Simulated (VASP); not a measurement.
# MoPt2 (Immm) in VASP: single point with r2SCAN

Aim: the single point of MoPt2 with r2SCAN.

Everything below comes from runs of VASP 6.6.1. Logs are shortened: lines on timing, memory, paths and dates and some standing lists are left out, and cuts for length are marked.

### Step 1. The cell of the first run

It takes space group Immm (No. 71, orthorhombic). The conventional cell has a = 2.778 Å, b = 3.957 Å, c = 8.327 Å, α = 90.00°, β = 90.00°, γ = 90.00°. Within 3.6 Å of Mo (site symmetry mmm) lie 10 Pt at 2.71 to 2.94 Å and 2 Mo at 2.78 Å. Pt (site symmetry mm2) has 7 Pt at 2.45 to 2.96 Å and 5 Mo at 2.71 to 2.94 Å within 3.2 Å.

### Step 2. Single point, r2SCAN

Input file POSCAR:

```
MoPt2
1.0
    0.0000000000      0.0000000000      3.9571530000
    2.7775880000      0.0000000000      0.0000000000
    1.3887940000      4.1633490000     -1.9785760000
Mo Pt
1 2
Direct
    0.0000000000      0.0000000000      0.0000000000
    0.3530000000      0.6470000000      0.7060000000
    0.6470000000      0.3530000000      0.2940000000
```

Input file INCAR.step1:

```
SYSTEM = MoPt2
PREC     = Accurate       ! precision mode
ENCUT    = 550            ! plane-wave cutoff, eV
ISMEAR   = -1             ! smearing method
SIGMA    = 0.0658         ! smearing width, eV
LREAL    = .FALSE.        ! projectors in reciprocal space
LASPH    = .TRUE.         ! aspherical terms in the spheres
NELM     = 120            ! most SCF steps
NBANDS   = 24             ! bands
GGA      = PE             ! functional
ALGO     = Normal         ! electronic algorithm
EDIFF    = 1E-5           ! SCF threshold, eV
LWAVE    = .TRUE.         ! write WAVECAR
LCHARG   = .FALSE.        ! write CHGCAR
GGA_COMPAT= .FALSE.
```

Input file INCAR.step2:

```
SYSTEM = MoPt2
PREC     = Accurate       ! precision mode
ENCUT    = 550            ! plane-wave cutoff, eV
EDIFF    = 1E-6           ! SCF threshold, eV
ISMEAR   = -1             ! smearing method
SIGMA    = 0.0658         ! smearing width, eV
LREAL    = .FALSE.        ! projectors in reciprocal space
LASPH    = .TRUE.         ! aspherical terms in the spheres
NELM     = 120            ! most SCF steps
ALGO     = Normal         ! electronic algorithm
ISIF     = 2              ! what is computed and relaxed
LWAVE    = .FALSE.        ! write WAVECAR
LCHARG   = .FALSE.        ! write CHGCAR
METAGGA  = R2SCAN         ! meta-GGA
LMIXTAU  = .TRUE.       
NBANDS   = 24             ! bands
ISTART   = 1            
GGA_COMPAT= .FALSE.
```

Input file KPOINTS:

```
regular mesh
0
G
  10 10 10
  0 0 0
```

Potentials or basis: VASP PAW PBE potentials, release 64 (Mo_sv, Pt).

Run with:

```bash
$ cat potpaw_PBE.64/Mo_sv/POTCAR potpaw_PBE.64/Pt/POTCAR > POTCAR
$ cp INCAR.step1 INCAR
$ mpirun -np 1 vasp_std > vasp.out
$ cp INCAR.step2 INCAR
$ mpirun -np 1 vasp_std > vasp.out
```

OUTCAR:

```text
SYSTEM = MoPt2
   PREC = Accurate
   ENCUT = 550
   EDIFF = 1E-6
   ISMEAR = -1
   LREAL = .FALSE.
   LASPH = .TRUE.
   NELM = 120
   ISIF = 2
   METAGGA = R2SCAN
   ISTART = 1

 ion  position               nearest neighbor table
   1  0.000  0.000  0.000-   2 2.71   2 2.71   3 2.71   3 2.71   3 2.71   3 2.71   2 2.71   2 2.71
                             3 2.94   2 2.94
   2  0.353  0.647  0.706-   3 2.45   1 2.71   1 2.71   1 2.71   1 2.71   1 2.94   3 2.96   3 2.96
                             3 2.96   3 2.96
   3  0.647  0.353  0.294-   2 2.45   1 2.71   1 2.71   1 2.71   1 2.71   1 2.94   2 2.96   2 2.96
                             2 2.96   2 2.96

  LATTYP: Found a body centered orthorhombic cell.
 ALAT       =     2.7775880000
 B/A-ratio  =     1.4246724136
 C/A-ratio  =     2.9978160908

  Lattice vectors:

 A1 = (  -1.3887940000,  -4.1633490000,   1.9785760000)
 A2 = (   1.3887940000,  -4.1633490000,  -1.9785770000)
 A3 = (   1.3887940000,   4.1633490000,   1.9785770000)

Analysis of symmetry for initial positions (statically):
=====================================================================
 Subroutine PRICEL returns:
 Original cell was already a primitive cell.

 Routine SETGRP: Setting up the symmetry group for a
 body centered orthorhombic supercell.

 Subroutine GETGRP returns: Found  8 space group operations
 (whereof  8 operations were pure point group operations)
 out of a pool of  8 trial point group operations.

The static configuration has the point symmetry D_2h.

Analysis of symmetry for dynamics (positions and initial velocities):
=====================================================================
 Subroutine PRICEL returns:
 Original cell was already a primitive cell.

 Routine SETGRP: Setting up the symmetry group for a
 body centered orthorhombic supercell.

 Subroutine GETGRP returns: Found  8 space group operations
 (whereof  8 operations were pure point group operations)
 out of a pool of  8 trial point group operations.

The dynamic configuration has the point symmetry D_2h.

 Subroutine INISYM returns: Found  8 space group operations
 (whereof  8 operations are pure point group operations),
 and found     1 'primitive' translations

----------------------------------------------------------------------------------------

                                     Primitive cell

  volume of cell :      45.7608

  direct lattice vectors                    reciprocal lattice vectors
     0.000000000  0.000000000  3.957153000     0.000000000  0.120095595  0.252706933
     2.777588000  0.000000000  0.000000000     0.360024597 -0.120095625  0.000000000
     1.388794000  4.163349000 -1.978576000     0.000000000  0.240191250  0.000000000

  length of vectors
     3.957153000  2.777588000  4.814248296     0.279792327  0.379526902  0.240191250

  position of ions in fractional coordinates (direct lattice)
     0.000000000  0.000000000  0.000000000
     0.353000000  0.647000000  0.706000000
     0.647000000  0.353000000  0.294000000

  ion indices of the primitive-cell ions
   primitive index   ion index
                 1           1
                 2           2
                 3           3

----------------------------------------------------------------------------------------

 KPOINTS: regular mesh

Automatic generation of k-mesh.
 Grid dimensions read from file:
 generate k-points for:   10   10   10

 Generating k-lattice:

  Cartesian coordinates                     Fractional coordinates (reciprocal lattice)
     0.000000000  0.012009559  0.025270693     0.100000000  0.000000000  0.000000000
     0.036002460 -0.012009562  0.000000000     0.000000000  0.100000000  0.000000000
     0.000000000  0.024019125  0.000000000     0.000000000  0.000000000  0.100000000

  Length of vectors
     0.027979233  0.037952690  0.024019125

  Shift w.r.t. Gamma in fractional coordinates (k-lattice)
     0.000000000  0.000000000  0.000000000

 Subroutine IBZKPT returns following result:
 ===========================================

 Found    171 irreducible k-points:

 Following reciprocal coordinates:
            Coordinates               Weight
  0.000000  0.000000  0.000000      1.000000
  0.100000  0.000000  0.000000      4.000000
  0.200000  0.000000  0.000000      4.000000
  0.300000  0.000000  0.000000      4.000000
  0.400000  0.000000  0.000000      4.000000
  0.500000  0.000000  0.000000      2.000000
[... 16 lines left out ...]
 -0.400000  0.200000 -0.000000      8.000000
 -0.300000  0.200000  0.000000      8.000000
 [... further k-points ...]
   k-points           NKPTS =    171   k-points in BZ     NKDIM =    171   number of bands    NBANDS=     24
   number of dos      NEDOS =    301   number of ions     NIONS =      3
   total plane-waves  NPLWV =  28800
   dimension x,y,z NGX =    30 NGY =   24 NGZ =   40
   dimension x,y,z NGXF=    60 NGYF=   48 NGZF=   80
   ions per type =               1   2
   NGX,Y,Z   is equivalent  to a cutoff of  12.60, 14.36, 13.81 a.u.
   NGXF,Y,Z  is equivalent  to a cutoff of  25.21, 28.73, 27.63 a.u.
 SYSTEM =  MoPt2
   PREC   = accura    normal or accurate (medium, high low for compatibility)
   ISTART =      1    job   : 0-new  1-cont  2-samecut
   ICHARG =      0    charge: 1-file 2-atom 10-const
   ISPIN  =      1    spin polarized calculation?
   LNONCOLLINEAR =      F non collinear calculations
   LSORBIT =      F    spin-orbit coupling
   LASPH  =      T    aspherical Exc in radial PAW
   ENCUT  =  550.0 eV  40.42 Ry    6.36 a.u.   7.57  5.31  9.21*2*pi/ulx,y,z
   NELM   =    120;   NELMIN=  2; NELMDL=  0     # of ELM steps
   EDIFF  = 0.1E-05   stopping-criterion for ELM
   LREAL  =      F    real-space projection
[... 7 lines left out ...]
   TEBEG  =    0.0;   TEEND  =   0.0 temperature during run
   PSTRESS=    0.0 pullay stress
   NELECT =      34.0000    total number of electrons
   NUPDOWN=      -1.0000    fix difference up-down
   EMIN   =  10.00;   EMAX   =-10.00  energy-range for DOS
   EFERMI =   0.00;   METHOD = LEGACY
   ISMEAR =    -1;   SIGMA  =   0.07  broadening in eV -4-tet -1-fermi 0-gaus
   EFERMI_NEDOS =   21; number of points for ismear=-14 and -15
   IALGO  =     38    algorithm
   IMIX   =      4    mixing-type and parameters
     AMIX     =   0.40;   BMIX     =  1.00
     AMIX_MAG =   1.60;   BMIX_MAG =  1.00
  volume/ion in A,a.u.               =      15.25       102.94
  Fermi-wavevector in a.u.,A,eV,Ry     =   1.482757  2.802004 29.913337  2.198568
  Thomas-Fermi vector in A             =   2.596503
   LORBIT       =      0    0 simple, 1 ext, 2 COOP (PROOUT), +10 PAW based schemes
   METAGGA = R2SCAN    functional components
   LHFCALC =     F    Hartree Fock is set to
   AEXX    =    0.0000 exact exchange contribution
   IVDW    =     0    specifies the selected vdW correction
   LEPSILON=     F    determine dielectric tensor
   LRPA    =     F    only Hartree local field effects (RPA)
 non-spin polarized calculation
  energy-cutoff  :      550.00
  volume of cell :       45.76
 maximum number of plane-waves:      1360
   NGX = 15   NGY = 11   NGZ = 19

 number of electron      33.9999999 magnetization

 Free energy of the ion-electron system (eV)
  ---------------------------------------------------
  ext. energy  EPLUGINS =         0.00000000
  ---------------------------------------------------
  free energy    TOTEN  =      -129.72968489 eV

  energy without entropy =     -129.70886037  energy(sigma->0) =     -129.71927263

 E-fermi :  11.8495     XC(G=0): -14.6294

 val. band max:       11.8484681696   @ k =  -0.2000   0.2000  -0.0000
 cond. band min:      11.8510856518   @ k =   0.1000  -0.1000   0.3000
 fundamental gap:      0.0026174822
 Fermi energy:        11.8494586795

 k-point     1 :       0.0000    0.0000    0.0000
  band No.  band energies     occupation
      1     -51.6126      2.00000
      2     -25.0066      2.00000
      3     -24.9648      2.00000
      4     -24.4674      2.00000
      5       1.8183      2.00000
      6       5.6381      2.00000
[... 16 lines left out ...]
     23      20.5091      0.00000
     24      21.8513      0.00000

 k-point     2 :       0.1000    0.0000    0.0000
  band No.  band energies     occupation
      1     -51.6124      2.00000
      2     -25.0095      2.00000
      3     -24.9640      2.00000
      4     -24.4676      2.00000
      5       1.9857      2.00000
      6       5.5640      2.00000
[... 16 lines left out ...]
     23      19.3593      0.00000
     24      20.6813      0.00000

 k-point     3 :       0.2000    0.0000    0.0000
  band No.  band energies     occupation
      1     -51.6118      2.00000
      2     -25.0171      2.00000
      3     -24.9619      2.00000
      4     -24.4681      2.00000
      5       2.4631      2.00000
      6       5.4424      2.00000
[... 16 lines left out ...]
     23      18.7010      0.00000
     24      20.2878      0.00000

 k-point     4 :       0.3000    0.0000    0.0000
  band No.  band energies     occupation
      1     -51.6111      2.00000
      2     -25.0263      2.00000
      3     -24.9593      2.00000
      4     -24.4687      2.00000
      5       3.1644      2.00000
      6       4.9798      2.00000
[... 16 lines left out ...]
     23      19.0365      0.00000
     24      21.2511      0.00000

 k-point     5 :       0.4000    0.0000    0.0000
  band No.  band energies     occupation
      1     -51.6105      2.00000
      2     -25.0337      2.00000
      3     -24.9572      2.00000
      4     -24.4692      2.00000
      5       3.8987      2.00000
      6       4.5583      2.00000
[... 451 lines left out ...]
 k-point    22 :       0.5000    0.2000    0.0000
  band No.  band energies     occupation
      1     -51.5762      2.00000
      2     -24.9980      2.00000
      3     -24.9261      2.00000
      4     -24.7769      2.00000
      5       4.7823      2.00000
      6       5.3402      2.00000
[... 16 lines left out ...]
     23      19.6912      0.00000
     24      23.7237      0.00000

 k-point    23 :      -0.4000    0.2000   -0.0000
  band No.  band energies     occupation
      1     -51.5763      2.00000
      2     -24.9957      2.00000
      3     -24.9269      2.00000
      4     -24.7770      2.00000
      5       4.8581      2.00000
      6       5.2054      2.00000
[... 16 lines left out ...]
     23      19.7559      0.00000
     24      23.7850      0.00000

 k-point    24 :      -0.3000    0.2000    0.0000
  band No.  band energies     occupation
      1     -51.5766      2.00000
      2     -24.9900      2.00000
      3     -24.9281      2.00000
      4     -24.7774      2.00000
      5       4.3177      2.00000
      6       5.2650      2.00000
[... 16 lines left out ...]
     23      19.9042      0.00000
     24      23.2278      0.00000

 [... further k-points ...]

------------------------ aborting loop because EDIFF is reached ----------------------------------------

  FORCE on cell =-STRESS in cart. coord.  units (eV):
  Direction    XX          YY          ZZ          XY          YZ          ZX
  --------------------------------------------------------------------------------------
  -------------------------------------------------------------------------------------
  Total       -0.5116138      6.2293088      0.0974199      0.0000000      0.0000007      0.0000000
  in kB      -17.9126312    218.1006489      3.4108677      0.0000000      0.0000262      0.0000000
  external PRESSURE =      67.8662951 kB  Pullay stress =       0.0000000 kB

 VOLUME and BASIS-vectors are now :
 -----------------------------------------------------------------------------
  energy-cutoff  :      550.00
  volume of cell :       45.76
      direct lattice vectors                 reciprocal lattice vectors
     0.000000000  0.000000000  3.957153000     0.000000000  0.120095595  0.252706933
     2.777588000  0.000000000  0.000000000     0.360024597 -0.120095625  0.000000000
     1.388794000  4.163349000 -1.978576000     0.000000000  0.240191250  0.000000000

 POSITION                                       TOTAL-FORCE (eV/Angst)
 -----------------------------------------------------------------------------------
      0.00000      0.00000      0.00000        -0.000000      0.000000      0.000000
      2.77759      2.93932      0.00000         0.000000     -4.501717     -0.000001
      1.38879      1.22402      1.97858         0.000000      4.501717      0.000001
 -----------------------------------------------------------------------------------
    total drift:                               -0.000000     -0.000000     -0.000000

  FREE ENERGIE OF THE ION-ELECTRON SYSTEM (eV)
  ---------------------------------------------------
  free  energy   TOTEN  =      -129.7296848854 eV

  energy  without entropy=     -129.7088603736  energy(sigma->0) =     -129.71927263
```

Wall time 16 min (1 thread of Oxide Virtual Turin-like, shared host); peak memory 0.29 GiB.

What came out:

```yaml
Free_energy: -129.7297 eV
Pressure: 6.8 GPa
Largest_force: 4.502 eV/Å
Band_gap_on_the_k_mesh: zero (bands 17 and 18 overlap by 2.15 eV)
```

Forces in eV/Å, atoms in the order of the input:
```
Mo   0.000  0.000  0.000
Pt   0.000 -4.502  0.000
Pt   0.000  4.502  0.000
```

Levels at points of the mesh, in eV from the Fermi level:
```csv
k point,band 14,band 15,band 16,band 17,band 18,band 19,band 20,band 21
"(0.00, 0.00, 0.00)",-3.00,-2.04,-1.79,-1.61,-0.83,1.08,2.36,5.18
"(0.50, 0.00, 0.00)",-2.62,-2.52,-1.84,-1.04,0.26,1.23,1.73,1.80
"(0.00, 0.50, 0.00)",-1.67,0.28,0.55,0.60,1.75,1.94,2.41,2.54
"(0.50, 0.50, 0.00)",-2.44,-0.51,-0.28,-0.11,0.37,0.59,2.93,5.05
"(0.00, 0.00, 0.50)",-2.73,-1.80,-1.31,-0.77,1.12,1.22,1.70,2.20
```

Caveat: the stress differs along the axes, from -2 to 22 GPa; the PAW data sets were made with another functional, which shifts forces and pressure a little; spin-orbit coupling is left out, which moves the levels of the heavy elements.
